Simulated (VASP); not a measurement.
# LaTe (Fm-3m) in VASP: single point with PBEsol

Aim: the single point of LaTe with PBEsol.

All numbers are computed with VASP 6.6.1; they aren't measurements. Logs are shortened: lines on timing, memory, paths and dates and some standing lists are left out, and cuts for length are marked.

## (1) The cell of the first run

Symmetry: Fm-3m, No. 225, cubic system. The conventional cell has a = 6.436 Å, b = 6.436 Å, c = 6.436 Å, α = 90.00°, β = 90.00°, γ = 90.00°. La (site symmetry m-3m) has 6 Te at 3.22 Å within 4.2 Å. Within 4.2 Å of Te (site symmetry m-3m) lie 6 La at 3.22 Å.

## (2) Single point, PBEsol

INCAR

```
SYSTEM = LaTe
PREC = Accurate ; ENCUT = 520
EDIFF = 1E-6 ; ISMEAR = 1
SIGMA = 0.05 ; LREAL = .False.
LASPH = .True. ; NELM = 100
ALGO = Normal ; ISIF = 2
LWAVE = .False. ; LCHARG = .False.
GGA = PS ; NBANDS = 16
```

KPOINTS

```
regular mesh
0
Gamma
  11 11 11
  0 0 0
```

POSCAR

```
LaTe
1.0
    0.0000000000      3.2180000000      3.2180000000
    3.2180000000      0.0000000000      3.2180000000
    3.2180000000      3.2180000000      0.0000000000
La Te
1 1
Direct
    0.0000000000      0.0000000000      0.0000000000
    0.5000000000      0.5000000000      0.5000000000
```

Potentials or basis: VASP PAW PBE potentials, release 64 (La, Te).

The run is started by

```bash
cat potpaw_PBE.64/La/POTCAR potpaw_PBE.64/Te/POTCAR > POTCAR
mpirun -np 1 vasp_std > vasp.out
```

OUTCAR:

```text
SYSTEM = LaTe
   PREC = Accurate
   ENCUT = 520
   EDIFF = 1E-6
   ISMEAR = 1
   LREAL = .False.
   LASPH = .True.
   NELM = 100
   ISIF = 2
   GGA = PS

 ion  position               nearest neighbor table
   1  0.000  0.000  0.000-   2 3.22   2 3.22   2 3.22   2 3.22   2 3.22   2 3.22
   2  0.500  0.500  0.500-   1 3.22   1 3.22   1 3.22   1 3.22   1 3.22   1 3.22

  LATTYP: Found a face centered cubic cell.
 ALAT       =     6.4360000000

  Lattice vectors:

 A1 = (   0.0000000000,   3.2180000000,   3.2180000000)
 A2 = (   3.2180000000,   0.0000000000,   3.2180000000)
 A3 = (   3.2180000000,   3.2180000000,   0.0000000000)

Analysis of symmetry for initial positions (statically):
=====================================================================
 Subroutine PRICEL returns:
 Original cell was already a primitive cell.

 Routine SETGRP: Setting up the symmetry group for a
 face centered cubic supercell.

 Subroutine GETGRP returns: Found 48 space group operations
 (whereof 48 operations were pure point group operations)
 out of a pool of 48 trial point group operations.

The static configuration has the point symmetry O_h .

Analysis of symmetry for dynamics (positions and initial velocities):
=====================================================================
 Subroutine PRICEL returns:
 Original cell was already a primitive cell.

 Routine SETGRP: Setting up the symmetry group for a
 face centered cubic supercell.

 Subroutine GETGRP returns: Found 48 space group operations
 (whereof 48 operations were pure point group operations)
 out of a pool of 48 trial point group operations.

The dynamic configuration has the point symmetry O_h .

 Subroutine INISYM returns: Found 48 space group operations
 (whereof 48 operations are pure point group operations),
 and found     1 'primitive' translations

----------------------------------------------------------------------------------------

                                     Primitive cell

  volume of cell :      66.6482

  direct lattice vectors                    reciprocal lattice vectors
     0.000000000  3.218000000  3.218000000    -0.155376010  0.155376010  0.155376010
     3.218000000  0.000000000  3.218000000     0.155376010 -0.155376010  0.155376010
     3.218000000  3.218000000  0.000000000     0.155376010  0.155376010 -0.155376010

  length of vectors
     4.550939244  4.550939244  4.550939244     0.269119144  0.269119144  0.269119144

  position of ions in fractional coordinates (direct lattice)
     0.000000000  0.000000000  0.000000000
     0.500000000  0.500000000  0.500000000

  ion indices of the primitive-cell ions
   primitive index   ion index
                 1           1
                 2           2

----------------------------------------------------------------------------------------

 KPOINTS: regular mesh

Automatic generation of k-mesh.
 Grid dimensions read from file:
 generate k-points for:   11   11   11

 Generating k-lattice:

  Cartesian coordinates                     Fractional coordinates (reciprocal lattice)
    -0.014125092  0.014125092  0.014125092     0.090909091  0.000000000  0.000000000
     0.014125092 -0.014125092  0.014125092     0.000000000  0.090909091  0.000000000
     0.014125092  0.014125092 -0.014125092     0.000000000  0.000000000  0.090909091

  Length of vectors
     0.024465377  0.024465377  0.024465377

  Shift w.r.t. Gamma in fractional coordinates (k-lattice)
     0.000000000  0.000000000  0.000000000

 Subroutine IBZKPT returns following result:
 ===========================================

 Found     56 irreducible k-points:

 Following reciprocal coordinates:
            Coordinates               Weight
  0.000000  0.000000  0.000000      1.000000
  0.090909  0.000000  0.000000      8.000000
  0.181818  0.000000  0.000000      8.000000
  0.272727  0.000000  0.000000      8.000000
  0.363636  0.000000  0.000000      8.000000
  0.454545  0.000000  0.000000      8.000000
[... 16 lines left out ...]
 -0.272727  0.181818  0.000000     24.000000
 -0.181818  0.181818  0.000000     12.000000
 [... further k-points ...]
   k-points           NKPTS =     56   k-points in BZ     NKDIM =     56   number of bands    NBANDS=     16
   number of dos      NEDOS =    301   number of ions     NIONS =      2
   total plane-waves  NPLWV =  46656
   dimension x,y,z NGX =    36 NGY =   36 NGZ =   36
   dimension x,y,z NGXF=    72 NGYF=   72 NGZF=   72
   ions per type =               1   1
   NGX,Y,Z   is equivalent  to a cutoff of  13.15, 13.15, 13.15 a.u.
   NGXF,Y,Z  is equivalent  to a cutoff of  26.30, 26.30, 26.30 a.u.
 SYSTEM =  LaTe
   PREC   = accura    normal or accurate (medium, high low for compatibility)
   ISTART =      0    job   : 0-new  1-cont  2-samecut
   ICHARG =      2    charge: 1-file 2-atom 10-const
   ISPIN  =      1    spin polarized calculation?
   LNONCOLLINEAR =      F non collinear calculations
   LSORBIT =      F    spin-orbit coupling
   LASPH  =      T    aspherical Exc in radial PAW
   ENCUT  =  520.0 eV  38.22 Ry    6.18 a.u.   8.46  8.46  8.46*2*pi/ulx,y,z
   NELM   =    100;   NELMIN=  2; NELMDL= -5     # of ELM steps
   EDIFF  = 0.1E-05   stopping-criterion for ELM
   LREAL  =      F    real-space projection
   EDIFFG = 0.1E-04   stopping-criterion for IOM
   NSW    =      0    number of steps for IOM
   IBRION =     -1    ionic relax: 0-MD 1-quasi-New 2-CG
   NFREE  =      0    steps in history (QN), initial steepest desc. (CG)
   ISIF   =      2    stress and relaxation
   ISYM   =      2    0-nonsym 1-usesym 2-fastsym
   POTIM  = 0.5000    time-step for ionic-motion
   TEBEG  =    0.0;   TEEND  =   0.0 temperature during run
   PSTRESS=    0.0 pullay stress
   NELECT =      17.0000    total number of electrons
   NUPDOWN=      -1.0000    fix difference up-down
   EMIN   =  10.00;   EMAX   =-10.00  energy-range for DOS
   EFERMI =   0.00;   METHOD = LEGACY
   ISMEAR =     1;   SIGMA  =   0.05  broadening in eV -4-tet -1-fermi 0-gaus
   EFERMI_NEDOS =   21; number of points for ismear=-14 and -15
   IALGO  =     38    algorithm
   IMIX   =      4    mixing-type and parameters
     AMIX     =   0.40;   BMIX     =  1.00
     AMIX_MAG =   1.60;   BMIX_MAG =  1.00
  volume/ion in A,a.u.               =      33.32       224.88
  Fermi-wavevector in a.u.,A,eV,Ry     =   1.038234  1.961977 14.666116  1.077929
  Thomas-Fermi vector in A             =   2.172708
   LORBIT       =      0    0 simple, 1 ext, 2 COOP (PROOUT), +10 PAW based schemes
   GGA     = PS    functional components
   LHFCALC =     F    Hartree Fock is set to
   AEXX    =    0.0000 exact exchange contribution
   IVDW    =     0    specifies the selected vdW correction
   LEPSILON=     F    determine dielectric tensor
   LRPA    =     F    only Hartree local field effects (RPA)
 non-spin polarized calculation
 Methfessel and Paxton  Order N= 1 SIGMA  =   0.05
  energy-cutoff  :      520.00
  volume of cell :       66.65
 maximum number of plane-waves:      1820
 NGX is ok and might be reduce to    36
   NGX = 17   NGY = 17   NGZ = 17

 number of electron      16.9999999 magnetization

 Free energy of the ion-electron system (eV)
  ---------------------------------------------------
  ext. energy  EPLUGINS =         0.00000000
  ---------------------------------------------------
  free energy    TOTEN  =       -12.06529880 eV

  energy without entropy =      -12.06540949  energy(sigma->0) =      -12.06533570

 E-fermi :   8.1952     XC(G=0):  -9.6824

 val. band max:        8.1835850806   @ k =   0.0000   0.0000   0.0000
 cond. band min:       8.2079014879   @ k =  -0.0909   0.0909   0.0000
 fundamental gap:      0.0243164073
 Fermi energy:         8.1951994611

 k-point     1 :       0.0000    0.0000    0.0000
  band No.  band energies     occupation
      1     -25.2090      2.00000
      2      -8.8705      2.00000
      3      -8.8705      2.00000
      4      -8.8705      2.00000
      5      -4.0996      2.00000
      6       5.9321      2.00000
[... 8 lines left out ...]
     15       9.7523      0.00000
     16       9.7991      0.00000

 k-point     2 :       0.0909    0.0000    0.0000
  band No.  band energies     occupation
      1     -25.2072      2.00000
      2      -8.9141      2.00000
      3      -8.8716      2.00000
      4      -8.8716      2.00000
      5      -4.0138      2.00000
      6       5.5439      2.00000
[... 8 lines left out ...]
     15       9.8009      0.00000
     16       9.8100      0.00000

 k-point     3 :       0.1818    0.0000    0.0000
  band No.  band energies     occupation
      1     -25.2024      2.00000
      2      -9.0259      2.00000
      3      -8.8747      2.00000
      4      -8.8747      2.00000
      5      -3.7839      2.00000
      6       4.7564      2.00000
[... 8 lines left out ...]
     15       9.8032      0.00000
     16       9.8470      0.00000

 k-point     4 :       0.2727    0.0000    0.0000
  band No.  band energies     occupation
      1     -25.1961      2.00000
      2      -9.1622      2.00000
      3      -8.8787      2.00000
      4      -8.8787      2.00000
      5      -3.4795      2.00000
      6       3.9668      2.00000
[... 8 lines left out ...]
     15       9.8070      0.00000
     16       9.9294      0.00000
[... 324 lines left out ...]
 k-point    22 :      -0.3636    0.1818    0.0000
  band No.  band energies     occupation
      1     -25.1846      2.00000
      2      -9.2674      2.00000
      3      -8.9720      2.00000
      4      -8.8936      2.00000
      5      -3.1817      2.00000
      6       3.3535      2.00000
[... 8 lines left out ...]
     15       9.7752      0.00000
     16      10.2877      0.00000

 k-point    23 :      -0.2727    0.1818    0.0000
  band No.  band energies     occupation
      1     -25.1885      2.00000
      2      -9.2149      2.00000
      3      -8.9687      2.00000
      4      -8.8785      2.00000
      5      -3.2857      2.00000
      6       3.5020      2.00000
[... 8 lines left out ...]
     15       9.7785      0.00000
     16      10.0615      0.00000

 k-point    24 :      -0.1818    0.1818    0.0000
  band No.  band energies     occupation
      1     -25.1939      2.00000
      2      -9.1443      2.00000
      3      -8.9440      2.00000
      4      -8.8687      2.00000
      5      -3.4605      2.00000
      6       3.8384      2.00000
[... 8 lines left out ...]
     15       9.7870      0.00000
     16       9.9381      0.00000

 [... further k-points ...]
[... 5 lines left out ...]
  --------------------------------------------------------------------------------------
  -------------------------------------------------------------------------------------
  Total       -0.5338898     -0.5338898     -0.5338898     -0.0000000      0.0000000      0.0000000
  in kB      -12.8343568    -12.8343568    -12.8343568     -0.0000000      0.0000000      0.0000000
  external PRESSURE =     -12.8343568 kB  Pullay stress =       0.0000000 kB

 VOLUME and BASIS-vectors are now :
 -----------------------------------------------------------------------------
  energy-cutoff  :      520.00
  volume of cell :       66.65
      direct lattice vectors                 reciprocal lattice vectors
     0.000000000  3.218000000  3.218000000    -0.155376010  0.155376010  0.155376010
     3.218000000  0.000000000  3.218000000     0.155376010 -0.155376010  0.155376010
     3.218000000  3.218000000  0.000000000     0.155376010  0.155376010 -0.155376010

 POSITION                                       TOTAL-FORCE (eV/Angst)
 -----------------------------------------------------------------------------------
      0.00000      0.00000      0.00000         0.000000     -0.000000     -0.000000
      3.21800      3.21800      3.21800         0.000000      0.000000      0.000000
 -----------------------------------------------------------------------------------
    total drift:                                0.000000      0.000000      0.000000

  FREE ENERGIE OF THE ION-ELECTRON SYSTEM (eV)
  ---------------------------------------------------
  free  energy   TOTEN  =       -12.0652988005 eV

  energy  without entropy=      -12.0654094940  energy(sigma->0) =      -12.06533570
```

It took 1.9 min on 1 thread of Intel Xeon 8259CL, shared host; peak memory 0.26 GiB.

What came out:

```
Free energy            : -12.0653 eV
Pressure               : -1.3 GPa
Band gap on the k mesh : zero (an odd number of electrons rules out a gap without spin polarisation)
```

Caveat: the PAW data sets were made with another functional, which shifts forces and pressure a little; spin-orbit coupling is left out, which moves the levels of the heavy elements.

The gap in the log of VASP goes by the Fermi energy; the results here count the filled bands.